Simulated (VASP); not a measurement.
**A vacancy on the Si site in a supercell of CoSi2**

Aim: the formation energy and local structure of a vacancy on the Si site in CoSi2. The start is a cell from a database of measured crystal structures.

Calculated with VASP 6.6.1; PBEsol, DFT+U (Co d 3 eV), spin-polarised from a ferromagnetic start (one magnetic atom a cell); plane waves and PAW (Co, Si), in the first sound run; inputs show where later runs differ.

Most raw output is cut from this account.

The database entry behind the starting cell differs from later determinations by our own check (0.1 to 0.3 % short, probably kX units), so it need not match the best structure at ambient conditions.

## (1) The host crystal

It takes space group Fm-3m (No. 225, cubic). Conventional cell: a = 5.356 Å, b = 5.356 Å, c = 5.356 Å, α = 90.00°, β = 90.00°, γ = 90.00°. Co has 8 Si at 2.32 Å nearest. Nearest to Si lie 4 Co at 2.32 Å. Farther neighbours are not listed.

Coordinates:

```cif
data_structure
_symmetry_space_group_name_H-M 'P 1'
_symmetry_Int_Tables_number 1
_cell_length_a 3.7873
_cell_length_b 3.7873
_cell_length_c 3.7873
_cell_angle_alpha 60.000
_cell_angle_beta 60.000
_cell_angle_gamma 60.000
_cell_volume 38.41
loop_
_atom_site_label
_atom_site_type_symbol
_atom_site_fract_x
_atom_site_fract_y
_atom_site_fract_z
_atom_site_occupancy
Co1 Co 0.00000 0.00000 0.00000 1
Si2 Si 0.75000 0.75000 0.75000 1
Si3 Si 0.25000 0.25000 0.25000 1
```

## (2) Relaxing the host crystal

The later steps need the crystal at this functional's own lattice; a raised cutoff keeps the stress reliable while the cell changes.

INCAR

```
SYSTEM = CoSi2
PREC = Accurate
ENCUT = 350
EDIFF = 1E-06
NELM = 120
ISMEAR = 0
SIGMA = 0.05
LREAL = .FALSE.
ALGO = Normal
GGA = PS
NBANDS = 18
ISPIN = 2
MAGMOM = 2 0 0
LDAU = .TRUE.
LDAUTYPE = 2
LDAUL = 2 -1
LDAUU = 3 0
LDAUJ = 0 0
LDAUPRINT = 1
LASPH = .TRUE.
LMAXMIX = 4
LORBIT = 11
LWAVE = .FALSE.
LCHARG = .FALSE.
KPAR = 4
IBRION = 2
NSW = 40
ISIF = 3
EDIFFG = -0.02
POTIM = 0.4
```

POSCAR

```
CoSi2
1.0
    0.0000000000      2.6780000000      2.6780000000
    2.6780000000      0.0000000000      2.6780000000
    2.6780000000      2.6780000000      0.0000000000
Co Si
1 2
Direct
    0.0000000000      0.0000000000      0.0000000000
    0.7500000000      0.7500000000      0.7500000000
    0.2500000000      0.2500000000      0.2500000000
```

KPOINTS

```
Automatic mesh
0
Gamma
6 6 6
0 0 0
```

Potentials, in the order of the species: Co and Si (PBE family, release 64).

Command:

```
$ mpirun -np 4 vasp_std
```

The job ended after 8 s (4 MPI ranks of Intel Xeon 6975P-C (Granite Rapids), shared host; peak memory 0.57 GiB).

The moments of the start collapse, so the state is non-magnetic; other starts or orders were not tried. The k-mesh is coarse for a metal. A U on the itinerant d states of such a compound is hard to justify; it moves the bands at the Fermi level. The PAW data sets were made with PBE, which is usual practice but a small mismatch for other functionals. The run keeps the 48 symmetry operations of its start, so it cannot find a distortion of lower symmetry.

Step by step:

```csv
step,energy less that of the first step (eV),largest force (eV/Å),pressure (GPa),volume (Å³)
1,0.0000,0.0000,-8.21,38.41
2,-0.0238,0.0000,6.45,35.57
3,-0.0462,0.0000,-0.12,36.69
```

```csv
"conventional cell, symmetrised",before,after,change
a (Å),5.356,5.275,-1.5 %
b (Å),5.356,5.275,-1.5 %
c (Å),5.356,5.275,-1.5 %
volume (Å³/atom),12.80,12.23,-4.5 %
```

Final coordinates:

```xyz
3
Lattice="0.0000 2.6374 2.6374 2.6374 0.0000 2.6374 2.6374 2.6374 0.0000" Properties=species:S:1:pos:R:3 pbc="T T T"
Co    0.0000    0.0000    0.0000
Si    3.9562    3.9562    3.9562
Si    1.3187    1.3187    1.3187
```

Numbers from this step:

* electronic cycles: 33
* electrons: 17
* free energy (TOTEN): -18.37 eV
* energy at zero smearing: -18.37 eV
* Fermi energy: 10.65 eV
* metallic: yes

The spin moment in the PAW sphere vanishes on all atoms.

The run ended after 3 ionic steps, 0.046 eV below its first step, once forces and stress met EDIFFG = -0.02.

## (3) The perfect supercell

This step: PBEsol, DFT+U (Co d 3 eV), spin-polarised from a ferromagnetic start; plane waves and PAW (Co, Si) (VASP 6.6.1).

System of this step: CoSi2. It takes space group Fm-3m (No. 225, cubic). Conventional cell: a = 5.275 Å, b = 5.275 Å, c = 5.275 Å, α = 90.00°, β = 90.00°, γ = 90.00°. Nearest to Co lie 8 Si at 2.28 Å. Nearest to Si lie 4 Co at 2.28 Å. Farther neighbours are not listed.

The same cell, mesh and cutoff without the defect give the energy to subtract and, in a gapped host, the band edges to count from, so that most errors cancel.

INCAR

```
SYSTEM = CoSi2
PREC = Normal
ENCUT = 300
EDIFF = 1E-05
NELM = 120
ISMEAR = 1
SIGMA = 0.2
LREAL = Auto
ALGO = Fast
GGA = PS
NBANDS = 114
ISPIN = 2
MAGMOM = 2 2 2 2 2 2 2 2 0 0 0 0 0 0 0 0 0 0 0 0 0 0 0 0
LDAU = .TRUE.
LDAUTYPE = 2
LDAUL = 2 -1
LDAUU = 3 0
LDAUJ = 0 0
LDAUPRINT = 1
LASPH = .TRUE.
LMAXMIX = 4
LORBIT = 11
LWAVE = .FALSE.
LCHARG = .FALSE.
KPAR = 4
```

POSCAR

```
CoSi2
1.0
    0.0000000000      5.2748974392      5.2748974392
    5.2748974392      0.0000000000      5.2748974392
    5.2748974392      5.2748974392      0.0000000000
Co Si
8 16
Direct
    0.0000000000      0.0000000000      0.0000000000
    0.0000000000      0.0000000000      0.5000000000
    0.0000000000      0.5000000000      0.0000000000
    0.0000000000      0.5000000000      0.5000000000
    0.5000000000      0.0000000000      0.0000000000
    0.5000000000      0.0000000000      0.5000000000
    0.5000000000      0.5000000000      0.0000000000
    0.5000000000      0.5000000000      0.5000000000
    0.3750000000      0.3750000000      0.3750000000
    0.3750000000      0.3750000000      0.8750000000
    0.3750000000      0.8750000000      0.3750000000
    0.3750000000      0.8750000000      0.8750000000
    0.8750000000      0.3750000000      0.3750000000
    0.8750000000      0.3750000000      0.8750000000
    0.8750000000      0.8750000000      0.3750000000
    0.8750000000      0.8750000000      0.8750000000
    0.1250000000      0.1250000000      0.1250000000
    0.1250000000      0.1250000000      0.6250000000
    0.1250000000      0.6250000000      0.1250000000
    0.1250000000      0.6250000000      0.6250000000
    0.6250000000      0.1250000000      0.1250000000
    0.6250000000      0.1250000000      0.6250000000
    0.6250000000      0.6250000000      0.1250000000
    0.6250000000      0.6250000000      0.6250000000
```

KPOINTS

```
Automatic mesh
0
Gamma
4 4 4
0 0 0
```

Command:

```
$ mpirun -np 4 vasp_std
```

Elapsed: 27 s, on 4 MPI ranks; peak memory 1.2 GiB.

Numbers from this step:

* electronic cycles: 16
* electrons: 136
* free energy (TOTEN): -146.9337 eV
* energy at zero smearing: -146.9455 eV
* Fermi energy: 10.48 eV
* moment of the cell, from the last line of the log: 0 μB

The spin moment in the PAW sphere vanishes on all atoms.

The host is treated as a metal, as its relaxation found a gap under 0.3 eV or none, and only the neutral defect is run.

## (4) Reference Si

This step: PBEsol; plane waves and PAW (Si) (VASP 6.6.1).

System of this step: Si. It takes space group Fd-3m (No. 227, cubic). Conventional cell: a = 5.430 Å, b = 5.430 Å, c = 5.430 Å, α = 90.00°, β = 90.00°, γ = 90.00°. Nearest to Si lie 4 Si at 2.35 Å.

The reference for Si is its crystal, relaxed at the cutoff of the large cell.

INCAR

```
SYSTEM = Si
PREC = Normal
ENCUT = 300
EDIFF = 1E-05
NELM = 120
ISMEAR = 0
SIGMA = 0.1
LREAL = Auto
ALGO = Fast
GGA = PS
NBANDS = 10
LORBIT = 11
LWAVE = .FALSE.
LCHARG = .FALSE.
KPAR = 4
LASPH = .TRUE.
IBRION = 2
NSW = 25
ISIF = 3
EDIFFG = -0.02
POTIM = 0.4
```

POSCAR

```
Si
1.0
    0.0000000000      2.7150000000      2.7150000000
    2.7150000000      0.0000000000      2.7150000000
    2.7150000000      2.7150000000      0.0000000000
Si
2
Direct
    0.0000000000      0.0000000000      0.0000000000
    0.2500000000      0.2500000000      0.2500000000
```

KPOINTS

```
Automatic mesh
0
Gamma
9 9 9
0 0 0
```

Potentials, in the order of the species: Si (PBE family, release 64).

Command:

```
$ mpirun -np 4 vasp_std
```

It took 1.2 s on 4 MPI ranks; peak memory 0.39 GiB.

The gap is read on the k-mesh alone, so it is an upper bound where the band edges lie off the mesh.

Little changed from the start: no atom moved by 0.005 Å and no cell edge by 0.1 %.

This step gave:

```
electronic cycles              : 11
electrons                      : 8
free energy (TOTEN)            : -11.49 eV
Fermi energy                   : 6.024 eV
metallic                       : no
gap on the k-mesh              : 0.4654 eV
least direct gap on the k-mesh : 2.519 eV
```

The start already met the threshold, so nothing moved.

Energy at zero smearing: -11.48946 eV.

## (5) Reference Co

This step: PBEsol, spin-polarised from a ferromagnetic start; plane waves and PAW (Co) (VASP 6.6.1).

System of this step: Co. The structure is hexagonal, space group P6_3/mmc (No. 194). The conventional cell has a = 2.510 Å, b = 2.510 Å, c = 4.071 Å, α = 90.00°, β = 90.00°, γ = 120.00°. Co has 12 Co at 2.50 to 2.51 Å nearest.

Co is not exchanged here; its energy serves the host's formation enthalpy.

INCAR

```
SYSTEM = Co
PREC = Normal
ENCUT = 300
EDIFF = 1E-05
NELM = 120
ISMEAR = 1
SIGMA = 0.1
LREAL = Auto
ALGO = Fast
GGA = PS
NBANDS = 18
ISPIN = 2
MAGMOM = 1.7 1.7
LASPH = .TRUE.
LMAXMIX = 4
LORBIT = 11
LWAVE = .FALSE.
LCHARG = .FALSE.
KPAR = 4
IBRION = 2
NSW = 25
ISIF = 3
EDIFFG = -0.02
POTIM = 0.4
```

POSCAR

```
Co
1.0
    2.5100000000      0.0000000000      0.0000000000
   -1.2550000000      2.1737237635      0.0000000000
    0.0000000000      0.0000000000      4.0712200000
Co
2
Direct
    0.0000000000      0.0000000000      0.0000000000
    0.3333333333      0.6666666667      0.5000000000
```

KPOINTS

```
Automatic mesh
0
Gamma
12 12 7
0 0 0
```

Potentials, in the order of the species: Co (PBE family, release 64).

Command:

```
$ mpirun -np 4 vasp_std
```

It took 14 s on 4 MPI ranks; peak memory 0.48 GiB; 55 s of CPU time.

The magnetic state follows from one typed start and may not be the lowest. The run keeps the 24 symmetry operations of its start, so it cannot find a distortion of lower symmetry.

The steps of the relaxation:

```csv
step,energy less that of the first step (eV),largest force (eV/Å),pressure (GPa),volume (Å³)
1,0.0000,0.0000,-16.00,22.21
2,-0.0284,0.0000,15.41,19.48
3,-0.0787,0.0000,0.03,20.66
4,-0.0787,0.0000,-0.53,20.69
5,-0.0788,0.0000,-0.56,20.69
6,-0.0788,0.0000,-0.58,20.69
7,-0.0789,0.0000,0.10,20.64
```

```csv
"conventional cell, symmetrised",before,after,change
a (Å),2.510,2.455,-2.2 %
b (Å),2.510,2.455,-2.2 %
c (Å),4.071,3.956,-2.8 %
volume (Å³/atom),11.11,10.32,-7.1 %
```

Final coordinates:

```cif
data_structure
_symmetry_space_group_name_H-M 'P 1'
_symmetry_Int_Tables_number 1
_cell_length_a 2.4547
_cell_length_b 2.4547
_cell_length_c 3.9556
_cell_angle_alpha 90.000
_cell_angle_beta 90.000
_cell_angle_gamma 120.000
_cell_volume 20.64
loop_
_atom_site_label
_atom_site_type_symbol
_atom_site_fract_x
_atom_site_fract_y
_atom_site_fract_z
_atom_site_occupancy
Co1 Co 0.00000 0.00000 0.00000 1
Co2 Co 0.33333 0.66667 0.50000 1
```

Numbers from this step:

```yaml
electronic_cycles: 47
electrons: 18
free_energy_toten: -15.49 eV
energy_at_zero_smearing: -15.49 eV
fermi_energy: 10.79 eV
moment_of_the_cell_from_the_last_line_of_the_log: 3.100 μB
metallic: yes
```

Spin moment in the PAW sphere by atom:

```csv
atom,spin moment in the PAW sphere (μB)
Co1,1.56
Co2,1.56
```

The run ended after 7 ionic steps, 0.079 eV below its first step, once forces and stress met EDIFFG = -0.02.

Energy at zero smearing: -15.49269 eV.

## (6) The defect cell

This step: PBEsol, DFT+U (Co d 3 eV), spin-polarised from a ferromagnetic start; plane waves and PAW (Co, Si) (VASP 6.6.1).

System of this step: Co8Si15. The cell holds 23 atoms: 8 Co and 15 Si. Its edges and angles: a = 7.460 Å, b = 7.460 Å, c = 7.460 Å, α = 60.0°, β = 60.0°, γ = 60.0°. It derives from CoSi2. Nearest the centre at fractional (0.375, 0.375, 0.375): Co4 at 2.28 Å, Co8 at 2.28 Å, Co7 at 2.28 Å, Co6 at 2.28 Å, Si20 at 2.64 Å, Si19 at 2.64 Å, Si18 at 2.64 Å, Si17 at 2.64 Å.

The host is treated as a metal, since its gap is under 0.3 eV or closed. The run keeps 24 symmetry operations, which cuts the number of k-points but bars distortions that break them. The atoms relax at the host's fixed cell.

INCAR

```
SYSTEM = Co8Si15
PREC = Normal
ENCUT = 300
EDIFF = 1E-05
NELM = 120
ISMEAR = 1
SIGMA = 0.2
LREAL = Auto
ALGO = Fast
GGA = PS
NBANDS = 110
ISPIN = 2
MAGMOM = 2 2 2 2 2 2 2 2 0 0 0 0 0 0 0 0 0 0 0 0 0 0 0
LDAU = .TRUE.
LDAUTYPE = 2
LDAUL = 2 -1
LDAUU = 3 0
LDAUJ = 0 0
LDAUPRINT = 1
LASPH = .TRUE.
LMAXMIX = 4
LORBIT = 11
LWAVE = .FALSE.
LCHARG = .TRUE.
KPAR = 4
IBRION = 2
NSW = 50
ISIF = 2
EDIFFG = -0.03
POTIM = 0.4
MAXMIX = 40
ISYM = 2
```

POSCAR

```
Co8Si15
1.0
    0.0000000000      5.2748974392      5.2748974392
    5.2748974392      0.0000000000      5.2748974392
    5.2748974392      5.2748974392      0.0000000000
Co Si
8 15
Direct
    0.0000000000      0.0000000000      0.0000000000
    0.0000000000      0.0000000000      0.5000000000
    0.0000000000      0.5000000000      0.0000000000
    0.0000000000      0.5000000000      0.5000000000
    0.5000000000      0.0000000000      0.0000000000
    0.5000000000      0.0000000000      0.5000000000
    0.5000000000      0.5000000000      0.0000000000
    0.5000000000      0.5000000000      0.5000000000
    0.3750000000      0.3750000000      0.8750000000
    0.3750000000      0.8750000000      0.3750000000
    0.3750000000      0.8750000000      0.8750000000
    0.8750000000      0.3750000000      0.3750000000
    0.8750000000      0.3750000000      0.8750000000
    0.8750000000      0.8750000000      0.3750000000
    0.8750000000      0.8750000000      0.8750000000
    0.1250000000      0.1250000000      0.1250000000
    0.1250000000      0.1250000000      0.6250000000
    0.1250000000      0.6250000000      0.1250000000
    0.1250000000      0.6250000000      0.6250000000
    0.6250000000      0.1250000000      0.1250000000
    0.6250000000      0.1250000000      0.6250000000
    0.6250000000      0.6250000000      0.1250000000
    0.6250000000      0.6250000000      0.6250000000
```

KPOINTS

```
Automatic mesh
0
Gamma
4 4 4
0 0 0
```

Potentials, in the order of the species: Co and Si (PBE family, release 64).

Command:

```
$ mpirun -np 4 vasp_std
```

It took 57 s on 4 MPI ranks; peak memory 1.3 GiB.

Step by step:

```csv
step,energy less that of the first step (eV),largest force (eV/Å)
1,0.0000,0.1192
2,-0.0067,0.0682
3,-0.0083,0.0404
4,-0.0083,0.0451
5,-0.0091,0.0239
```

The relaxed structure:

```xyz
23
Lattice="0.0000 5.2749 5.2749 5.2749 0.0000 5.2749 5.2749 5.2749 0.0000" Properties=species:S:1:pos:R:3 pbc="T T T"
Co    0.0036    0.0036    0.0036
Co    2.6339    2.6339    0.0036
Co    2.6339    0.0036    2.6339
Co    5.2692    2.6431    2.6431
Co    0.0036    2.6339    2.6339
Co    2.6431    5.2692    2.6431
Co    2.6431    2.6431    5.2692
Co    5.2692    5.2692    5.2692
Si    6.5936    6.5936    3.9485
Si    6.5936    3.9485    6.5936
Si    9.2388    6.5936    6.5936
Si    3.9485    6.5936    6.5936
Si    6.5936    9.2388    6.5936
Si    6.5936    6.5936    9.2388
Si    9.2311    9.2311    9.2311
Si    1.3187    1.3187    1.3187
Si    3.9562    3.9562    1.3108
Si    3.9562    1.3108    3.9562
Si    6.6016    3.9562    3.9562
Si    1.3108    3.9562    3.9562
Si    3.9562    6.6016    3.9562
Si    3.9562    3.9562    6.6016
Si    6.5936    6.5936    6.5936
```

Numbers from this step:

- electronic cycles: 34
- electrons: 132
- free energy (TOTEN): -138.2182 eV
- energy at zero smearing: -138.2133 eV
- Fermi energy: 9.789 eV
- moment of the cell, from the last line of the log: 0 μB

The spin moment in the PAW sphere vanishes on all atoms.

Valence density in the ac plane at fractional y = 0.375, through the centre, with atoms of Si within 0.45 Å of it. It is the smooth field of the valence electrons, not physical close to the nuclei.

Ten even steps from '_' (-0.1 e/Å³) to '@' (1.1 e/Å³), each cell a mean:
```
==++++======------====++++========----====
----------==--....--==--------====..__--==
--::::::::----____::----::::::----::____--
--::......::--::..::--::::....::::--::..--
--::........::----==--::::......::::--====
--::..........::--====--::........::--====
--::::........::::--==--::..........::--==
++==::..........::==++==--::........::--==
%%**--::........::--##%%++--::::::::::--++
@@@@++::..........::**@@%%==----::::----++
++##++--....____....--**##++====------====
====--::....______....::--==--====::::--==
----::::....________....::::::----..__..--
--::::......__________......::::--::__..--
--::..........________..........::--------
--::..............................::--====
--::................................::--==
==--::..........::::--::::..........::--==
**++--::......::::--++++--::::......::--++
@@%%++--::::::::--==##@@**==::::::::::--++
##@@**==----------==++@@%%++------------==
```
Columns run along a (7.5 Å), rows up along c (7.5 Å). Atoms in or near the plane, at fractional coordinates: Si at (0.37, 0.88), Si at (0.88, 0.37), Si at (0.88, 0.88).

The run ended after 5 ionic steps, 0.009 eV below its first step, once the forces on the free atoms met EDIFFG = -0.03.

The 4 first neighbours (Co) lie 2.28 Å from the site in the perfect crystal and 2.27 Å on average after the relaxation (-0.4 %).

## (7) Putting the energies together

This step: point defect, PBEsol, DFT+U (Co d 3 eV); plane waves and PAW (VASP 6.6.1).

This step runs nothing: it gathers the runs above.

This step gave:

| Property | Result |
| --- | --- |
| formation energy of the neutral defect | 2.987 eV |

Formation energy:

```csv
formation energy (eV),largest move (Å)
2.987,0.009826
```

E_f is E(defect cell) less E(perfect cell), corrected for the atoms exchanged with their references.

References, in eV an atom: Si -5.745 (crystal Fd-3m) and Co -7.746 (crystal P6_3/mmc). They were run at the supercell's cutoff and functional, without U, and count both elements from their own phases.

## (8) Defect, other settings

This step: PBEsol, DFT+U (Co d 3 eV), spin-polarised from a ferromagnetic start; plane waves and PAW (Co, Si) (VASP 6.6.1).

The run is repeated with some settings moved, to see what they change.

Changes to INCAR since step 6:

```diff
@@ -23,10 +23,5 @@
 LWAVE = .FALSE.
-LCHARG = .TRUE.
+LCHARG = .FALSE.
 KPAR = 4
-IBRION = 2
-NSW = 50
-ISIF = 2
-EDIFFG = -0.03
-POTIM = 0.4
-MAXMIX = 40
-ISYM = 2
+ISYM = 0
+KSPACING = 0.25
```

POSCAR

```
Co8Si15
1.0
    0.0000000000      5.2748974392      5.2748974392
    5.2748974392      0.0000000000      5.2748974392
    5.2748974392      5.2748974392      0.0000000000
Co Si
8 15
Direct
    0.0003379050      0.0003379050      0.0003379050
    0.0003379050      0.0003379050      0.4989862851
    0.0003379050      0.4989862851      0.0003379050
    0.0016132185      0.4994622605      0.4994622605
    0.4989862851      0.0003379050      0.0003379050
    0.4994622605      0.0016132185      0.4994622605
    0.4994622605      0.4994622605      0.0016132185
    0.4994622605      0.4994622605      0.4994622605
    0.3742682964      0.3742682964      0.8757317036
    0.3742682964      0.8757317036      0.3742682964
    0.3742682964      0.8757317036      0.8757317036
    0.8757317036      0.3742682964      0.3742682964
    0.8757317036      0.3742682964      0.8757317036
    0.8757317036      0.8757317036      0.3742682964
    0.8750000000      0.8750000000      0.8750000000
    0.1250000000      0.1250000000      0.1250000000
    0.1242453435      0.1242453435      0.6257546565
    0.1242453435      0.6257546565      0.1242453435
    0.1242453435      0.6257546565      0.6257546565
    0.6257546565      0.1242453435      0.1242453435
    0.6257546565      0.1242453435      0.6257546565
    0.6257546565      0.6257546565      0.1242453435
    0.6250000000      0.6250000000      0.6250000000
```

KPOINTS

```
Automatic mesh
0
Monkhorst-Pack
3 3 3
0 0 0
```

Command:

```
$ mpirun -np 4 vasp_std
```

It took 55 s on 4 MPI ranks; peak memory 1.5 GiB.

Settings moved on purpose: k = [3, 3, 3]. The run ended without an error; the comparison shows what it cost.

This is a single point on the relaxed geometry, 1.4 meV an atom from the last step of the relaxation.

## (9) Summary of results

```yaml
formation_energy_at_charge_0: 2.987 eV
```

A vacancy on the Si site costs 2.99 eV, with every exchanged atom at the energy of its element. The 4 first neighbours (Co) lie 2.28 Å from the site in the perfect crystal and 2.27 Å on average after the relaxation (-0.4 %). With metallic smearing the value can move by tenths of an eV with the k mesh. The supercell of 24 atoms is small, so interactions between images remain.

[Lines on the potential files, build, host, timing and source positions are cut from VASP's logs without a mark.]

[Logs are printed without paths, hosts, clocks, repeated set-up lines and the standing remarks that a program may print on its own settings, such as how far it seeks lower states.]

[Hosts, paths, dates, database ids (printed as entryN), source tags and the programs' standing remarks are cut or masked in the printed files.]

[Runs that stopped without an error message from VASP are left out.]

[In band tables of VASP the shares of atoms and orbitals are scaled to a sum of 1 inside the atoms' spheres.]
